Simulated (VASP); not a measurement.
Input of a VASP 6.6.1 run:

INCAR

```
SYSTEM = Y8Rh7
PREC = Accurate
ENCUT = 520
EDIFF = 1E-6
ISMEAR = -1
SIGMA = 0.05
LREAL = .False.
LASPH = .True.
NELM = 100
ALGO = Fast
ISIF = 2
LWAVE = .False.
LCHARG = .False.
GGA = PS
NBANDS = 110
```

File KPOINTS:

```
Automatic mesh
0
Gamma
  2 2 2
  0 0 0
```

File POSCAR:

```
Y8Rh7
1.0
    6.8416888400      0.0000000000      0.0000000000
    0.0000000000      6.8416888400      0.0000000000
    0.0000000000      0.0000000000      6.8416888400
Y Rh
8 7
Direct
    0.2494920538      0.2503772153      0.2610669736
    0.2513581135      0.2485037013      0.7642488751
    0.2436757998      0.7429591025      0.2432251801
    0.2483439454      0.7476456646      0.7463850110
    0.7569079976      0.2561930308      0.2432326344
    0.7522163197      0.2515283931      0.7463889574
    0.7510882357      0.7487790105      0.2611162305
    0.7491986438      0.7506718180      0.7642987166
    0.0002847250     -0.0004152483     -0.0058716497
    0.0002899869     -0.0004174408      0.5049627483
    0.0002901330      0.4995773821     -0.0116933117
    0.0002858943      0.4995841056      0.5094389823
    0.5002970875     -0.0004250413      0.0584193478
    0.5002811557      0.4995785514     -0.0058709189
    0.5002821789      0.4995784053      0.5049607021
```

Potentials or basis: VASP PAW PBE potentials, release 64 (Y_sv, Rh_pv).

Command:

```console
$ cat potpaw_PBE.64/Y_sv/POTCAR potpaw_PBE.64/Rh_pv/POTCAR > POTCAR
$ mpirun -np 1 vasp_std > vasp.out
```

Q: Predict the pressure.

A: -1.8 GPa.

Q: Predict the largest force.

A: 1.049 eV/Å.

Forces on the atoms (eV/Å):
```
Y    0.098 -0.098  0.047
Y   -0.019  0.019  0.087
Y    0.041  0.041  0.039
Y    0.006  0.006  0.117
Y   -0.041 -0.041  0.039
Y   -0.006 -0.006  0.117
Y   -0.098  0.098  0.046
Y    0.019 -0.019  0.087
Rh   0.000  0.000  0.112
Rh   0.000  0.000  0.029
Rh   0.000  0.000  0.207
Rh   0.000  0.000 -0.020
Rh   0.000  0.000 -1.049
Rh   0.000  0.000  0.112
Rh   0.000  0.000  0.029
```

Caveat: the k mesh is coarse (spacing up to 0.46 Å⁻¹), so the values aren't converged; the PAW data sets were made with another functional, which shifts forces and pressure a little.

The PBEsol single point behind this (15 atoms in its input) took 7.5 min on one MPI rank of AMD EPYC 7R43 (Zen 3). The host was shared with other jobs.
